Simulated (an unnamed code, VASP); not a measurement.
# AlH3 (Pnnm (measured, COD) AlH3, size series) in two plane-wave programs

Wanted: the spread between two codes on one cell, functional and k mesh. The cell is taken from a series of runs on this material, whose earlier steps may have relaxed, scaled, displaced or heated it; both programs get it as it stands.

Calculated with the unnamed code; plane waves, with VASP 6.6.1 beside it; RPBE.

## (1) Starting point

The cell holds 192 atoms: 48 Al and 144 H. Its edges and angles: a = 10.761 Å, b = 14.711 Å, c = 11.550 Å, α = 90.0°, β = 90.0°, γ = 90.0°. It derives from AlH3 (Pnnm (measured, COD)), repeated 2×2×2. As first built, before any earlier steps moved the atoms or strained the cell (in the runner's words): Pnnm (measured, COD) AlH3 (cell 5.381, 7.356, 5.775, 90, 90, 90), 2 x 2 x 2 conventional cells; ideal positions.

## (2) the unnamed code: single point, RPBE

The unnamed code runs on its default PAW (the set named soft_2) files.

With cell and atoms fixed, the geometry can't cause a difference; cores, projectors, grids and the points listed under the comparison can.

Contents of input.yaml:

```yaml
crystal:
  lattice:
    - [10.7612, 0.0, 0.0]
    - [0.0, 14.711, 0.0]
    - [0.0, 0.0, 11.5502]
  atoms:
    - { symbol: Al, position: [5.440556565644829e-19, -4.66767300596484e-20, 0.24999999999999997] }
    - { symbol: Al, position: [0.25, 0.25, -5.8667932832630664e-21] }
    - { symbol: Al, position: [0.39442202623204264, 0.04329704808638985, -5.8667932832629415e-21] }
    - { symbol: Al, position: [0.10557797376795736, 0.45670295191361016, -5.86679328326285e-21] }
    - { symbol: Al, position: [0.35557797376795736, 0.2932970480863899, 0.24999999999999997] }
    - { symbol: Al, position: [0.14442202623204264, 0.20670295191361018, 0.24999999999999997] }
    - { symbol: H, position: [5.440556565644835e-19, 0.25, 0.24999999999999997] }
    - { symbol: H, position: [0.25, -4.66767300596484e-20, -5.866793283262971e-21] }
    - { symbol: H, position: [0.398179546499244, 0.04281149246663226, 0.14929127826277586] }
    - { symbol: H, position: [0.10182045350075604, 0.45718850753336776, 0.14929127826277586] }
    - { symbol: H, position: [0.351820453500756, 0.29281149246663224, 0.10070872173722412] }
    - { symbol: H, position: [0.14817954649924395, 0.20718850753336776, 0.10070872173722412] }
    - { symbol: H, position: [0.10182045350075604, 0.45718850753336776, 0.3507087217372241] }
    - { symbol: H, position: [0.398179546499244, 0.04281149246663226, 0.3507087217372241] }
    - { symbol: H, position: [0.14817954649924395, 0.20718850753336776, 0.3992912782627758] }
    - { symbol: H, position: [0.351820453500756, 0.29281149246663224, 0.3992912782627758] }
    - { symbol: H, position: [0.05028852704751965, 0.06973449360421682, -5.866793283263201e-21] }
    - { symbol: H, position: [0.44971147295248026, 0.43026550639578315, -5.8667932832628355e-21] }
    - { symbol: H, position: [0.19971147295248037, 0.31973449360421685, 0.24999999999999997] }
    - { symbol: H, position: [0.3002885270475196, 0.18026550639578315, 0.24999999999999997] }
    - { symbol: H, position: [0.338306336002536, 0.15127647993591428, -5.866793283262971e-21] }
    - { symbol: H, position: [0.16169366399746396, 0.34872352006408575, -5.866793283262938e-21] }
    - { symbol: H, position: [0.41169366399746393, 0.4012764799359143, 0.24999999999999997] }
    - { symbol: H, position: [0.08830633600253603, 0.0987235200640857, 0.24999999999999997] }
    - { symbol: Al, position: [5.440556565644825e-19, -4.6676730059648554e-20, 0.7499999999999999] }
    - { symbol: Al, position: [0.25, 0.25, 0.49999999999999994] }
    - { symbol: Al, position: [0.39442202623204264, 0.04329704808638985, 0.49999999999999994] }
    - { symbol: Al, position: [0.10557797376795736, 0.45670295191361016, 0.49999999999999994] }
    - { symbol: Al, position: [0.35557797376795736, 0.2932970480863899, 0.7499999999999999] }
    - { symbol: Al, position: [0.14442202623204264, 0.20670295191361018, 0.7499999999999999] }
    - { symbol: H, position: [5.440556565644829e-19, 0.25, 0.7499999999999999] }
    - { symbol: H, position: [0.25, -4.667673005964757e-20, 0.49999999999999994] }
    - { symbol: H, position: [0.398179546499244, 0.04281149246663226, 0.6492912782627758] }
    - { symbol: H, position: [0.10182045350075604, 0.45718850753336776, 0.6492912782627758] }
    - { symbol: H, position: [0.351820453500756, 0.29281149246663224, 0.600708721737224] }
    - { symbol: H, position: [0.14817954649924395, 0.20718850753336776, 0.600708721737224] }
    - { symbol: H, position: [0.10182045350075604, 0.45718850753336776, 0.850708721737224] }
    - { symbol: H, position: [0.398179546499244, 0.04281149246663226, 0.850708721737224] }
    - { symbol: H, position: [0.14817954649924395, 0.20718850753336776, 0.8992912782627757] }
    - { symbol: H, position: [0.351820453500756, 0.29281149246663224, 0.8992912782627757] }
    - { symbol: H, position: [0.05028852704751965, 0.06973449360421682, 0.49999999999999994] }
    - { symbol: H, position: [0.44971147295248026, 0.43026550639578315, 0.49999999999999994] }
    - { symbol: H, position: [0.19971147295248037, 0.31973449360421685, 0.7499999999999999] }
    - { symbol: H, position: [0.3002885270475196, 0.18026550639578315, 0.7499999999999999] }
    - { symbol: H, position: [0.33830633600253607, 0.15127647993591428, 0.49999999999999994] }
    - { symbol: H, position: [0.16169366399746396, 0.34872352006408575, 0.49999999999999994] }
    - { symbol: H, position: [0.41169366399746393, 0.4012764799359143, 0.7499999999999999] }
    - { symbol: H, position: [0.08830633600253604, 0.0987235200640857, 0.7499999999999999] }
    - { symbol: Al, position: [5.44055656564485e-19, 0.49999999999999994, 0.24999999999999997] }
    - { symbol: Al, position: [0.25, 0.75, -5.866793283263017e-21] }
    - { symbol: Al, position: [0.39442202623204264, 0.5432970480863898, -5.8667932832629874e-21] }
    - { symbol: Al, position: [0.10557797376795736, 0.9567029519136102, -5.866793283263129e-21] }
[... 34 lines left out ...]
    - { symbol: H, position: [0.398179546499244, 0.5428114924666323, 0.850708721737224] }
    - { symbol: H, position: [0.14817954649924395, 0.7071885075333677, 0.8992912782627757] }
    - { symbol: H, position: [0.351820453500756, 0.7928114924666323, 0.8992912782627757] }
    - { symbol: H, position: [0.05028852704751965, 0.5697344936042168, 0.49999999999999994] }
    - { symbol: H, position: [0.44971147295248026, 0.9302655063957833, 0.49999999999999994] }
    - { symbol: H, position: [0.19971147295248037, 0.8197344936042168, 0.7499999999999999] }
    - { symbol: H, position: [0.3002885270475196, 0.6802655063957832, 0.7499999999999999] }
    - { symbol: H, position: [0.338306336002536, 0.6512764799359144, 0.49999999999999994] }
    - { symbol: H, position: [0.16169366399746396, 0.8487235200640857, 0.49999999999999994] }
    - { symbol: H, position: [0.41169366399746393, 0.9012764799359143, 0.7499999999999999] }
    - { symbol: H, position: [0.08830633600253604, 0.5987235200640859, 0.7499999999999999] }
    - { symbol: Al, position: [0.49999999999999994, -4.6676730059648554e-20, 0.24999999999999997] }
    - { symbol: Al, position: [0.75, 0.25, -5.8667932832629874e-21] }
    - { symbol: Al, position: [0.8944220262320428, 0.04329704808638985, -5.866793283263211e-21] }
    - { symbol: Al, position: [0.6055779737679574, 0.45670295191361016, -5.866793283263196e-21] }
    - { symbol: Al, position: [0.8555779737679573, 0.2932970480863899, 0.24999999999999997] }
    - { symbol: Al, position: [0.6444220262320427, 0.20670295191361018, 0.24999999999999997] }
    - { symbol: H, position: [0.49999999999999994, 0.25, 0.24999999999999997] }
    - { symbol: H, position: [0.75, -4.667673005964841e-20, -5.866793283263069e-21] }
    - { symbol: H, position: [0.8981795464992441, 0.04281149246663226, 0.14929127826277586] }
    - { symbol: H, position: [0.6018204535007561, 0.45718850753336776, 0.14929127826277586] }
    - { symbol: H, position: [0.8518204535007562, 0.29281149246663224, 0.10070872173722412] }
    - { symbol: H, position: [0.6481795464992439, 0.20718850753336776, 0.10070872173722412] }
    - { symbol: H, position: [0.6018204535007561, 0.45718850753336776, 0.3507087217372241] }
    - { symbol: H, position: [0.8981795464992441, 0.04281149246663226, 0.3507087217372241] }
    - { symbol: H, position: [0.6481795464992439, 0.20718850753336776, 0.3992912782627758] }
    - { symbol: H, position: [0.8518204535007562, 0.29281149246663224, 0.3992912782627758] }
    - { symbol: H, position: [0.5502885270475198, 0.06973449360421682, -5.8667932832628294e-21] }
    - { symbol: H, position: [0.9497114729524806, 0.43026550639578315, -5.866793283262833e-21] }
    - { symbol: H, position: [0.6997114729524804, 0.31973449360421685, 0.24999999999999997] }
    - { symbol: H, position: [0.8002885270475196, 0.18026550639578315, 0.24999999999999997] }
    - { symbol: H, position: [0.8383063360025359, 0.15127647993591428, -5.866793283263015e-21] }
    - { symbol: H, position: [0.6616936639974641, 0.34872352006408575, -5.866793283263144e-21] }
    - { symbol: H, position: [0.911693663997464, 0.4012764799359143, 0.24999999999999997] }
    - { symbol: H, position: [0.588306336002536, 0.0987235200640857, 0.24999999999999997] }
    - { symbol: Al, position: [0.49999999999999994, -4.6676730059648434e-20, 0.7499999999999999] }
    - { symbol: Al, position: [0.75, 0.25, 0.49999999999999994] }
    - { symbol: Al, position: [0.8944220262320428, 0.04329704808638985, 0.49999999999999994] }
    - { symbol: Al, position: [0.6055779737679574, 0.45670295191361016, 0.49999999999999994] }
    - { symbol: Al, position: [0.8555779737679573, 0.2932970480863899, 0.7499999999999999] }
    - { symbol: Al, position: [0.6444220262320427, 0.20670295191361018, 0.7499999999999999] }
    - { symbol: H, position: [0.49999999999999994, 0.25, 0.7499999999999999] }
    - { symbol: H, position: [0.75, -4.6676730059647176e-20, 0.49999999999999994] }
    - { symbol: H, position: [0.8981795464992441, 0.04281149246663226, 0.6492912782627758] }
    - { symbol: H, position: [0.6018204535007561, 0.45718850753336776, 0.6492912782627758] }
    - { symbol: H, position: [0.8518204535007562, 0.29281149246663224, 0.600708721737224] }
    - { symbol: H, position: [0.6481795464992439, 0.20718850753336776, 0.600708721737224] }
    - { symbol: H, position: [0.6018204535007561, 0.45718850753336776, 0.850708721737224] }
    - { symbol: H, position: [0.8981795464992441, 0.04281149246663226, 0.850708721737224] }
    - { symbol: H, position: [0.6481795464992439, 0.20718850753336776, 0.8992912782627757] }
    - { symbol: H, position: [0.8518204535007562, 0.29281149246663224, 0.8992912782627757] }
    - { symbol: H, position: [0.5502885270475198, 0.06973449360421682, 0.49999999999999994] }
    - { symbol: H, position: [0.9497114729524806, 0.43026550639578315, 0.49999999999999994] }
    - { symbol: H, position: [0.6997114729524804, 0.31973449360421685, 0.7499999999999999] }
    - { symbol: H, position: [0.8002885270475196, 0.18026550639578318, 0.7499999999999999] }
    - { symbol: H, position: [0.8383063360025359, 0.15127647993591428, 0.49999999999999994] }
    - { symbol: H, position: [0.6616936639974641, 0.34872352006408575, 0.49999999999999994] }
    - { symbol: H, position: [0.911693663997464, 0.4012764799359143, 0.7499999999999999] }
    - { symbol: H, position: [0.588306336002536, 0.0987235200640857, 0.7499999999999999] }
    - { symbol: Al, position: [0.49999999999999994, 0.49999999999999994, 0.24999999999999997] }
    - { symbol: Al, position: [0.75, 0.75, -5.866793283263372e-21] }
    - { symbol: Al, position: [0.8944220262320428, 0.5432970480863898, -5.866793283263133e-21] }
    - { symbol: Al, position: [0.6055779737679574, 0.9567029519136102, -5.866793283263184e-21] }
    - { symbol: Al, position: [0.8555779737679573, 0.7932970480863898, 0.24999999999999997] }
    - { symbol: Al, position: [0.6444220262320427, 0.7067029519136104, 0.24999999999999997] }
    - { symbol: H, position: [0.49999999999999994, 0.75, 0.24999999999999997] }
    - { symbol: H, position: [0.75, 0.49999999999999994, -5.8667932832631085e-21] }
    - { symbol: H, position: [0.8981795464992441, 0.5428114924666323, 0.14929127826277586] }
    - { symbol: H, position: [0.6018204535007561, 0.9571885075333677, 0.14929127826277586] }
    - { symbol: H, position: [0.8518204535007562, 0.7928114924666323, 0.10070872173722412] }
    - { symbol: H, position: [0.6481795464992439, 0.7071885075333677, 0.10070872173722412] }
    - { symbol: H, position: [0.6018204535007561, 0.9571885075333677, 0.3507087217372241] }
    - { symbol: H, position: [0.8981795464992441, 0.5428114924666323, 0.3507087217372241] }
    - { symbol: H, position: [0.6481795464992439, 0.7071885075333677, 0.3992912782627758] }
    - { symbol: H, position: [0.8518204535007562, 0.7928114924666323, 0.3992912782627758] }
    - { symbol: H, position: [0.5502885270475198, 0.5697344936042168, -5.866793283263052e-21] }
    - { symbol: H, position: [0.9497114729524806, 0.9302655063957833, -5.866793283263144e-21] }
    - { symbol: H, position: [0.6997114729524804, 0.8197344936042168, 0.24999999999999997] }
    - { symbol: H, position: [0.8002885270475196, 0.6802655063957832, 0.24999999999999997] }
    - { symbol: H, position: [0.8383063360025359, 0.6512764799359144, -5.866793283262931e-21] }
    - { symbol: H, position: [0.6616936639974641, 0.8487235200640857, -5.8667932832630416e-21] }
    - { symbol: H, position: [0.911693663997464, 0.9012764799359143, 0.24999999999999997] }
    - { symbol: H, position: [0.588306336002536, 0.5987235200640859, 0.24999999999999997] }
    - { symbol: Al, position: [0.49999999999999994, 0.49999999999999994, 0.7499999999999999] }
    - { symbol: Al, position: [0.75, 0.75, 0.49999999999999994] }
    - { symbol: Al, position: [0.8944220262320428, 0.5432970480863898, 0.49999999999999994] }
    - { symbol: Al, position: [0.6055779737679574, 0.9567029519136102, 0.49999999999999994] }
    - { symbol: Al, position: [0.8555779737679573, 0.7932970480863898, 0.7499999999999999] }
    - { symbol: Al, position: [0.6444220262320427, 0.7067029519136104, 0.7499999999999999] }
    - { symbol: H, position: [0.49999999999999994, 0.75, 0.7499999999999999] }
    - { symbol: H, position: [0.75, 0.49999999999999994, 0.49999999999999994] }
    - { symbol: H, position: [0.8981795464992441, 0.5428114924666323, 0.6492912782627758] }
    - { symbol: H, position: [0.6018204535007561, 0.9571885075333677, 0.6492912782627758] }
    - { symbol: H, position: [0.8518204535007562, 0.7928114924666323, 0.600708721737224] }
    - { symbol: H, position: [0.6481795464992439, 0.7071885075333677, 0.600708721737224] }
    - { symbol: H, position: [0.6018204535007561, 0.9571885075333677, 0.850708721737224] }
    - { symbol: H, position: [0.8981795464992441, 0.5428114924666323, 0.850708721737224] }
    - { symbol: H, position: [0.6481795464992439, 0.7071885075333677, 0.8992912782627757] }
    - { symbol: H, position: [0.8518204535007562, 0.7928114924666323, 0.8992912782627757] }
    - { symbol: H, position: [0.5502885270475198, 0.5697344936042168, 0.49999999999999994] }
    - { symbol: H, position: [0.9497114729524806, 0.9302655063957833, 0.49999999999999994] }
    - { symbol: H, position: [0.6997114729524804, 0.8197344936042168, 0.7499999999999999] }
    - { symbol: H, position: [0.8002885270475196, 0.6802655063957832, 0.7499999999999999] }
    - { symbol: H, position: [0.8383063360025359, 0.6512764799359144, 0.49999999999999994] }
    - { symbol: H, position: [0.6616936639974641, 0.8487235200640857, 0.49999999999999994] }
    - { symbol: H, position: [0.911693663997464, 0.9012764799359143, 0.7499999999999999] }
    - { symbol: H, position: [0.588306336002536, 0.5987235200640859, 0.7499999999999999] }
kpoints:
  mp_grid:
    grid: [1, 1, 1]
hamiltonian:
  xc: rpbe
  dispersion: none
scf:
  occupations:
    method: fixed
output:
  forces: true
  stress: true
  eigenvalues: true
```

Started as:

```sh
python workflow.py
```

This run, without the script's others, took 11 s on 4 threads of Arm Neoverse V1, shared host.

## (3) VASP: single point, RPBE

The same cell, functional and mesh now go to VASP, with its own data sets.

Lines of VASP's logs that name or quote its potential files are left out.

Contents of INCAR:

```
SYSTEM = AlH3
PREC = Accurate
ENCUT = 500
EDIFF = 1E-06
NELM = 120
ISMEAR = 0
SIGMA = 0.01
LREAL = Auto
ALGO = Normal
GGA = RP
NBANDS = 278
LORBIT = 11
LWAVE = .FALSE.
LCHARG = .FALSE.
ISIF = 2
LASPH = .TRUE.
GGA_COMPAT = .FALSE.
EFERMI = MIDGAP
```

Contents of POSCAR:

```
AlH3
1.0
   10.7612000000      0.0000000000      0.0000000000
    0.0000000000     14.7110000000      0.0000000000
    0.0000000000      0.0000000000     11.5502000000
Al H
48 144
Direct
    0.0000000000      0.0000000000      0.2500000000
    0.2500000000      0.2500000000      0.0000000000
    0.3944220000      0.0432970000      0.0000000000
    0.1055780000      0.4567030000      0.0000000000
    0.3555780000      0.2932970000      0.2500000000
    0.1444220000      0.2067030000      0.2500000000
    0.0000000000      0.0000000000      0.7500000000
    0.2500000000      0.2500000000      0.5000000000
    0.3944220000      0.0432970000      0.5000000000
    0.1055780000      0.4567030000      0.5000000000
    0.3555780000      0.2932970000      0.7500000000
    0.1444220000      0.2067030000      0.7500000000
    0.0000000000      0.5000000000      0.2500000000
    0.2500000000      0.7500000000      0.0000000000
    0.3944220000      0.5432970000      0.0000000000
    0.1055780000      0.9567030000      0.0000000000
    0.3555780000      0.7932970000      0.2500000000
    0.1444220000      0.7067030000      0.2500000000
    0.0000000000      0.5000000000      0.7500000000
    0.2500000000      0.7500000000      0.5000000000
    0.3944220000      0.5432970000      0.5000000000
    0.1055780000      0.9567030000      0.5000000000
    0.3555780000      0.7932970000      0.7500000000
    0.1444220000      0.7067030000      0.7500000000
    0.5000000000      0.0000000000      0.2500000000
    0.7500000000      0.2500000000      0.0000000000
    0.8944220000      0.0432970000      0.0000000000
    0.6055780000      0.4567030000      0.0000000000
    0.8555780000      0.2932970000      0.2500000000
    0.6444220000      0.2067030000      0.2500000000
[... 156 atom lines left out ...]
    0.6997110000      0.8197340000      0.7500000000
    0.8002890000      0.6802660000      0.7500000000
    0.8383060000      0.6512760000      0.5000000000
    0.6616940000      0.8487240000      0.5000000000
    0.9116940000      0.9012760000      0.7500000000
    0.5883060000      0.5987240000      0.7500000000
```

Contents of KPOINTS:

```
Automatic mesh
0
Gamma
1 1 1
0 0 0
```

PAW data sets: Al and H (PBE family, release 64).

Started as:

```sh
export OMP_NUM_THREADS=3
mpirun -np 1 vasp_gam
```

Log:

```text
[banner, memory and clock lines left out]
running    1 mpi-ranks, on    1 nodes
[...]
Offloading initialized ...    1 GPUs detected
[...]
|                                                                             |
|               ----> ADVICE to this user running VASP <----                  |
|                                                                             |
|     You enforced a specific xc type in the INCAR file but a different       |
|     [... a line on the potential file left out ...]
|     I HOPE YOU KNOW WHAT YOU ARE DOING!                                     |
|                                                                             |

 LDA part: xc-table for (Slater+PW92), standard interpolation
 POSCAR, INCAR and KPOINTS ok, starting setup
[...]
entering main loop
       N       E                     dE             d eps       ncg     rms          rms(c)
DAV:   1     0.101529542920E+04    0.10153E+04   -0.11313E+05   556   0.863E+02
DAV:   2    -0.472532500729E+03   -0.14878E+04   -0.12694E+04   816   0.165E+02
DAV:   3    -0.688486224970E+03   -0.21595E+03   -0.21153E+03   680   0.561E+01
DAV:   4    -0.694786969284E+03   -0.63007E+01   -0.62896E+01   688   0.102E+01
[...]
DAV:  15    -0.660186050627E+03   -0.65752E-05   -0.14667E-05   624   0.610E-03    0.774E-03
DAV:  16    -0.660186051841E+03   -0.12140E-05   -0.37149E-07   480   0.125E-03    0.515E-03
DAV:  17    -0.660186052561E+03   -0.72056E-06   -0.13111E-06   512   0.237E-03
   1 F= -.66018605E+03 E0= -.66018605E+03  d E =0.000000E+00
```

Parts of OUTCAR (step 3):

```text
  FREE ENERGIE OF THE ION-ELECTRON SYSTEM (eV)
  ---------------------------------------------------
  free  energy   TOTEN  =      -660.1860525615 eV

  energy  without entropy=     -660.1860525615  energy(sigma->0) =     -660.18605256
```

The run ends at a pressure of 2.35 GPa, with forces up to 0.033 eV/Å.

## (4) Comparison

Known differences besides the potentials themselves: fixed occupations in the unnamed code, narrow Gaussian smearing in VASP; the unnamed code makes its cores anew for this functional, VASP keeps those of its PBE data sets; the unnamed code takes its cutoff from its data sets, VASP runs at 500 eV. Total energies have different zeros and are not compared.

Both answers:

```csv
quantity,unnamed code,VASP,difference
pressure (GPa),2.72,2.35,+0.37
gap on the k mesh (eV),3.579,3.569,+0.010
```

The largest component of a force difference here is 11 meV/Å. A gap on the mesh is an upper bound, since the band edges may lie between its points.

## (5) Results

| Property | Result |
| --- | --- |
| difference in gap on the k mesh (single point, RPBE) | 0.0096 eV |

**Reading.** The difference in gap on the k mesh is 0.0096 eV (single point, RPBE), within the 0.08 eV picked in this series as the mark of a large difference. Such differences can come from data sets, numerical settings and the points named under the comparisons, not from the functional's error against experiment.

[Lines on the potential files, build, host, timing and source positions are cut from VASP's logs without a mark.]

[Logs are printed without paths, hosts, clocks, repeated set-up lines and the standing remarks that a program may print on its own settings, such as how far it seeks lower states.]

[Hosts, paths, dates, database ids (printed as entryN), source tags and the programs' standing remarks are cut or masked in the printed files.]

[VASP runs that did not converge can be left out without a line of their own.]
